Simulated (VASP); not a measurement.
The cell holds one Ir (fcc) (100) slab, with vacuum along c, ions free to move until forces fall under 0.03 eV/Å, no reconstruction beyond this cell, dipole correction on.

Given:

```yaml
crystal:
  lattice:
    - [2.73780, 0.00000, 0.00000]
    - [0.00000, 2.73780, 0.00000]
    - [0.00000, 0.00000, 30.61165]
  atoms:
    - { symbol: Ir, position: [0.00000, 0.50000, 0.28054] }
    - { symbol: Ir, position: [0.50000, 0.00000, 0.34056] }
    - { symbol: Ir, position: [0.00000, 0.50000, 0.40456] }
    - { symbol: Ir, position: [0.50000, 0.00000, 0.46823] }
    - { symbol: Ir, position: [0.00000, 0.50000, 0.53177] }
    - { symbol: Ir, position: [0.50000, 0.00000, 0.59544] }
    - { symbol: Ir, position: [0.00000, 0.50000, 0.65944] }
    - { symbol: Ir, position: [0.50000, 0.00000, 0.71946] }
```

These are PBE GGA, VASP's PBE PAW potentials (set 64) (plane waves; VASP) values and carry that method's errors. Run with 400 eV cut-off, 10×10×1 Γ-centred mesh, first-order Methfessel-Paxton smearing of 0.10 eV, potentials Ir.

Slab and bulk use different k-meshes, so the surface energy is good to a few per cent at best. Unless said otherwise, spin-orbit coupling is left out, though it shifts the bands of the heavy elements here.

Question: Predict its surface energy, work function, band gap (on the k-mesh).

Answer: 
| Item | Result |
|---|---|
| surface energy | 178 meV/Å² |
| work function | 5.54 eV |
| band gap (on the k-mesh) | none (metal, semimetal or under 0.01 eV) |

Measured: work function 5.96 eV (computed value off by -0.42 eV), as given by Richard Tran et al., Surface Science (2019), arXiv:1902.07811.

The cell is a thin slab with vacuum, built from Ir (fcc): (100) face.
